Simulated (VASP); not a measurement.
# Si (P-1) in VASP: single point with LDA

Aim: the single point of Si with LDA.

Program: VASP 6.6.1. These are calculated values, not measurements. Logs are shortened: lines on timing, memory, paths and dates and some standing lists are left out, and cuts for length are marked.

**1. The cell of the first run**

The typed cell holds 2 atoms: a = 3.849 Å, b = 3.849 Å, c = 3.849 Å, α = 60.00°, β = 60.00°, γ = 60.00°.

**2. Single point, LDA**

The input, INCAR:

```
SYSTEM = Si
PREC     = Accurate       ! precision mode
ENCUT    = 520            ! plane-wave cutoff, eV
EDIFF    = 1E-6           ! SCF threshold, eV
ISMEAR   = -1             ! smearing method
SIGMA    = 0.05           ! smearing width, eV
LREAL    = .FALSE.        ! projectors in reciprocal space
LASPH    = .TRUE.         ! aspherical terms in the spheres
NELM     = 80             ! most SCF steps
ALGO     = Normal         ! electronic algorithm
ISIF     = 2              ! what is computed and relaxed
LWAVE    = .FALSE.        ! write WAVECAR
LCHARG   = .TRUE.         ! write CHGCAR
GGA      = CA             ! functional
LELF     = .TRUE.         ! ELF
LVHAR    = .TRUE.       
NBANDS   = 11             ! bands
```

The input, KPOINTS:

```
regular mesh
0
G
  5 5 5
  0 0 0
```

The input, POSCAR:

```
Si
1.0
    0.0000000000      2.7218511865      2.7218511865
    2.7218511865      0.0000000000      2.7218511865
    2.7218511865      2.7218511865      0.0000000000
Si
2
Direct
    0.4732280000      0.5408450000      0.4763880000
    0.7719550000      0.7210530000      0.7820390000
```

Potentials or basis: VASP PAW LDA potentials, release 64 (Si).

Command:

```
$ cat potpaw_LDA.64/Si/POTCAR > POTCAR
$ mpirun -np 1 vasp_std > vasp.out
```

OUTCAR:

```text
SYSTEM = Si
   PREC = Accurate
   ENCUT = 520
   EDIFF = 1E-6
   ISMEAR = -1
   LREAL = .FALSE.
   LASPH = .TRUE.
   NELM = 80
   ISIF = 2
   GGA = CA

 ion  position               nearest neighbor table
   1  0.473  0.541  0.476-   2 2.19   2 2.22   2 2.48   2 2.58
   2  0.772  0.721  0.782-   1 2.19   1 2.22   1 2.48   1 2.58

  LATTYP: Found a face centered cubic cell.
 ALAT       =     5.4437023730

  Lattice vectors:

 A1 = (   0.0000000000,   2.7218511865,   2.7218511865)
 A2 = (   2.7218511865,   0.0000000000,   2.7218511865)
 A3 = (   2.7218511865,   2.7218511865,   0.0000000000)

Analysis of symmetry for initial positions (statically):
=====================================================================
 Subroutine PRICEL returns:
 Original cell was already a primitive cell.

 Routine SETGRP: Setting up the symmetry group for a
 face centered cubic supercell.

 Subroutine GETGRP returns: Found  2 space group operations
 (whereof  1 operations were pure point group operations)
 out of a pool of 48 trial point group operations.

The static configuration has the point symmetry C_1 .
 The point group associated with its full space group is S_2 .

Analysis of symmetry for dynamics (positions and initial velocities):
=====================================================================
 Subroutine PRICEL returns:
 Original cell was already a primitive cell.

 Routine SETGRP: Setting up the symmetry group for a
 face centered cubic supercell.

 Subroutine GETGRP returns: Found  2 space group operations
 (whereof  1 operations were pure point group operations)
 out of a pool of 48 trial point group operations.

The dynamic configuration has the point symmetry C_1 .
 The point group associated with its full space group is S_2 .

 Subroutine INISYM returns: Found  2 space group operations
 (whereof  1 operations are pure point group operations),
 and found     1 'primitive' translations

----------------------------------------------------------------------------------------

                                     Primitive cell

  volume of cell :      40.3295

  direct lattice vectors                    reciprocal lattice vectors
     0.000000000  2.721851186  2.721851186    -0.183698507  0.183698507  0.183698507
     2.721851186  0.000000000  2.721851186     0.183698507 -0.183698507  0.183698507
     2.721851186  2.721851186  0.000000000     0.183698507  0.183698507 -0.183698507

  length of vectors
     3.849278863  3.849278863  3.849278863     0.318175148  0.318175148  0.318175148

  position of ions in fractional coordinates (direct lattice)
     0.473228000  0.540845000  0.476388000
     0.771955000  0.721053000  0.782039000

  ion indices of the primitive-cell ions
   primitive index   ion index
                 1           1
                 2           2

----------------------------------------------------------------------------------------

 KPOINTS: regular mesh

Automatic generation of k-mesh.
 Grid dimensions read from file:
 generate k-points for:    5    5    5

 Generating k-lattice:

  Cartesian coordinates                     Fractional coordinates (reciprocal lattice)
    -0.036739701  0.036739701  0.036739701     0.200000000  0.000000000  0.000000000
     0.036739701 -0.036739701  0.036739701     0.000000000  0.200000000  0.000000000
     0.036739701  0.036739701 -0.036739701     0.000000000  0.000000000  0.200000000

  Length of vectors
     0.063635030  0.063635030  0.063635030

  Shift w.r.t. Gamma in fractional coordinates (k-lattice)
     0.000000000  0.000000000  0.000000000

 Subroutine IBZKPT returns following result:
 ===========================================

 Found     63 irreducible k-points:

 Following reciprocal coordinates:
            Coordinates               Weight
  0.000000  0.000000  0.000000      1.000000
  0.200000  0.000000  0.000000      2.000000
  0.000000  0.200000  0.000000      2.000000
  0.000000  0.000000  0.200000      2.000000
  0.200000  0.200000  0.200000      2.000000
  0.400000  0.000000  0.000000      2.000000
[... 16 lines left out ...]
  0.200000  0.400000  0.400000      2.000000
  0.400000  0.000000  0.200000      2.000000
 [... further k-points ...]
   k-points           NKPTS =     63   k-points in BZ     NKDIM =     63   number of bands    NBANDS=     11
   number of dos      NEDOS =    301   number of ions     NIONS =      2
   total plane-waves  NPLWV =  27000
   dimension x,y,z NGX =    30 NGY =   30 NGZ =   30
   dimension x,y,z NGXF=    60 NGYF=   60 NGZF=   60
   ions per type =               2
   NGX,Y,Z   is equivalent  to a cutoff of  12.96, 12.96, 12.96 a.u.
   NGXF,Y,Z  is equivalent  to a cutoff of  25.91, 25.91, 25.91 a.u.
 SYSTEM =  Si
   PREC   = accura    normal or accurate (medium, high low for compatibility)
   ISTART =      0    job   : 0-new  1-cont  2-samecut
   ICHARG =      2    charge: 1-file 2-atom 10-const
   ISPIN  =      1    spin polarized calculation?
   LNONCOLLINEAR =      F non collinear calculations
   LSORBIT =      F    spin-orbit coupling
   LASPH  =      T    aspherical Exc in radial PAW
   ENCUT  =  520.0 eV  38.22 Ry    6.18 a.u.   7.16  7.16  7.16*2*pi/ulx,y,z
   NELM   =     80;   NELMIN=  2; NELMDL= -5     # of ELM steps
   EDIFF  = 0.1E-05   stopping-criterion for ELM
   LREAL  =      F    real-space projection
   EDIFFG = 0.1E-04   stopping-criterion for IOM
   NSW    =      0    number of steps for IOM
   IBRION =     -1    ionic relax: 0-MD 1-quasi-New 2-CG
   NFREE  =      0    steps in history (QN), initial steepest desc. (CG)
   ISIF   =      2    stress and relaxation
   ISYM   =      2    0-nonsym 1-usesym 2-fastsym
   POTIM  = 0.5000    time-step for ionic-motion
   TEBEG  =    0.0;   TEEND  =   0.0 temperature during run
   PSTRESS=    0.0 pullay stress
   NELECT =       8.0000    total number of electrons
   NUPDOWN=      -1.0000    fix difference up-down
   EMIN   =  10.00;   EMAX   =-10.00  energy-range for DOS
   EFERMI =   0.00;   METHOD = LEGACY
   ISMEAR =    -1;   SIGMA  =   0.05  broadening in eV -4-tet -1-fermi 0-gaus
   EFERMI_NEDOS =   21; number of points for ismear=-14 and -15
   IALGO  =     38    algorithm
   IMIX   =      4    mixing-type and parameters
     AMIX     =   0.40;   BMIX     =  1.00
     AMIX_MAG =   1.60;   BMIX_MAG =  1.00
  volume/ion in A,a.u.               =      20.16       136.08
  Fermi-wavevector in a.u.,A,eV,Ry     =   0.954766  1.804247 12.402783  0.911579
  Thomas-Fermi vector in A             =   2.083543
   LORBIT       =      0    0 simple, 1 ext, 2 COOP (PROOUT), +10 PAW based schemes
   GGA     = CA    functional components
   LHFCALC =     F    Hartree Fock is set to
   AEXX    =    0.0000 exact exchange contribution
   IVDW    =     0    specifies the selected vdW correction
   LEPSILON=     F    determine dielectric tensor
   LRPA    =     F    only Hartree local field effects (RPA)
 non-spin polarized calculation
  energy-cutoff  :      520.00
  volume of cell :       40.33
 maximum number of plane-waves:      1103
 NGX is ok and might be reduce to    30
   NGX = 15   NGY = 15   NGZ = 15

 number of electron       8.0000000 magnetization

 Free energy of the ion-electron system (eV)
  ---------------------------------------------------
  ext. energy  EPLUGINS =         0.00000000
  ---------------------------------------------------
  free energy    TOTEN  =       -11.35039932 eV

  energy without entropy =      -11.34429953  energy(sigma->0) =      -11.34734943

 E-fermi :   5.9668     XC(G=0):  -9.5858

 val. band max:        5.9657444883   @ k =   0.2000   0.0000   0.0000
 cond. band min:       6.0466300903   @ k =   0.4000   0.4000   0.0000
 fundamental gap:      0.0808856020
 Fermi energy:         5.9667567020

 k-point     1 :       0.0000    0.0000    0.0000
  band No.  band energies     occupation
      1      -6.2931      2.00000
      2       4.4077      2.00000
      3       5.8115      1.91428
      4       7.0940      0.00000
      5       7.3869      0.00000
      6       7.9805      0.00000
      7       8.7082      0.00000
      8       8.9538      0.00000
      9      13.0922      0.00000
     10      13.2978      0.00000
     11      13.7518      0.00000

 k-point     2 :       0.2000    0.0000    0.0000
  band No.  band energies     occupation
      1      -5.7632      2.00000
      2       2.1118      2.00000
      3       4.8105      2.00000
      4       5.9657      1.01012
      5       7.8287      0.00000
      6       8.5469      0.00000
      7       9.6008      0.00000
      8      11.3268      0.00000
      9      12.4409      0.00000
     10      12.5226      0.00000
     11      14.4753      0.00000

 k-point     3 :       0.0000    0.2000    0.0000
  band No.  band energies     occupation
      1      -5.8169      2.00000
      2       3.1750      2.00000
      3       4.0815      2.00000
      4       5.5349      1.99965
      5       7.4381      0.00000
      6       8.2834      0.00000
      7       9.4679      0.00000
      8      11.6794      0.00000
      9      12.8476      0.00000
     10      13.2991      0.00000
     11      14.5101      0.00000

 k-point     4 :       0.0000    0.0000    0.2000
  band No.  band energies     occupation
      1      -5.7599      2.00000
      2       2.0654      2.00000
      3       4.8638      2.00000
      4       5.9399      1.26269
      5       7.8908      0.00000
      6       8.6145      0.00000
      7       9.5517      0.00000
      8      11.2895      0.00000
      9      12.4198      0.00000
     10      12.4703      0.00000
     11      14.4834      0.00000
[... 239 lines left out ...]
 k-point    22 :      -0.2000    0.2000   -0.2000
  band No.  band energies     occupation
      1      -4.5994      2.00000
      2       0.8297      2.00000
      3       3.0298      2.00000
      4       3.3059      2.00000
      5       6.7278      0.00000
      6      10.1590      0.00000
      7      10.4573      0.00000
      8      11.1280      0.00000
      9      15.2834      0.00000
     10      15.7570      0.00000
     11      16.3778      0.00000

 k-point    23 :       0.2000    0.4000    0.4000
  band No.  band energies     occupation
      1      -4.5635      2.00000
      2       0.6960      2.00000
      3       2.3992      2.00000
      4       4.1139      2.00000
      5       7.2647      0.00000
      6       9.4078      0.00000
      7      10.1485      0.00000
      8      11.1605      0.00000
      9      15.7273      0.00000
     10      16.1409      0.00000
     11      16.6879      0.00000

 k-point    24 :       0.4000    0.0000    0.2000
  band No.  band energies     occupation
      1      -4.4720      2.00000
      2       0.2049      2.00000
      3       2.6306      2.00000
      4       4.1676      2.00000
      5       7.7952      0.00000
      6       9.1294      0.00000
      7      10.6384      0.00000
      8      10.8866      0.00000
      9      15.5463      0.00000
     10      15.7242      0.00000
     11      16.6101      0.00000

 [... further k-points ...]
[... 5 lines left out ...]
  --------------------------------------------------------------------------------------
  -------------------------------------------------------------------------------------
  Total        0.6394482     -0.7488241      0.6016501      0.3489361      0.0596676     -2.9087011
  in kB       25.4034584    -29.7486501     23.9018477     13.8622402      2.3704230   -115.5544156
  external PRESSURE =       6.5188853 kB  Pullay stress =       0.0000000 kB

 VOLUME and BASIS-vectors are now :
 -----------------------------------------------------------------------------
  energy-cutoff  :      520.00
  volume of cell :       40.33
      direct lattice vectors                 reciprocal lattice vectors
     0.000000000  2.721851186  2.721851186    -0.183698507  0.183698507  0.183698507
     2.721851186  0.000000000  2.721851186     0.183698507 -0.183698507  0.183698507
     2.721851186  2.721851186  0.000000000     0.183698507  0.183698507 -0.183698507

 POSITION                                       TOTAL-FORCE (eV/Angst)
 -----------------------------------------------------------------------------------
      2.76876      2.58471      2.76016         0.086164      3.149328     -0.350823
      4.09119      4.22974      4.06375        -0.086164     -3.149328      0.350823
 -----------------------------------------------------------------------------------
    total drift:                               -0.000003      0.000001     -0.000002

  FREE ENERGIE OF THE ION-ELECTRON SYSTEM (eV)
  ---------------------------------------------------
  free  energy   TOTEN  =       -11.3503993216 eV

  energy  without entropy=      -11.3442995343  energy(sigma->0) =      -11.34734943
```

Wall time 52 s (1 thread of Intel Xeon 6975P-C, shared host); peak memory 0.12 GiB.

Results:

| Item | Value |
| --- | --- |
| Free energy | -11.3504 eV |
| Pressure | 0.7 GPa |
| Largest force | 3.170 eV/Å |
| Band gap on the k mesh | zero (band 4 reaches 7.09 eV, above the bottom of band 5 at 5.77 eV) |

Forces on the atoms (eV/Å):
```
Si   0.086  3.149 -0.351
Si  -0.086 -3.149  0.351
```

Stress tensor (GPa, compression positive):
```
  2.54   1.39 -11.56
  1.39  -2.97   0.24
-11.56   0.24   2.39
```

Levels at points of the mesh, in eV from the Fermi level:
| k point | band 1 | band 2 | band 3 | band 4 | band 5 | band 6 | band 7 | band 8 | band 9 |
| --- | --- | --- | --- | --- | --- | --- | --- | --- | --- |
| (0.00, 0.00, 0.00) | -12.26 | -1.56 | -0.16 | 1.13 | 1.42 | 2.01 | 2.74 | 2.99 | 7.13 |

Caveat: the k points lie up to 0.40 Å⁻¹ apart; forces of over 1 eV/Å act on the atoms, so gaps and moduli don't describe the material at rest.
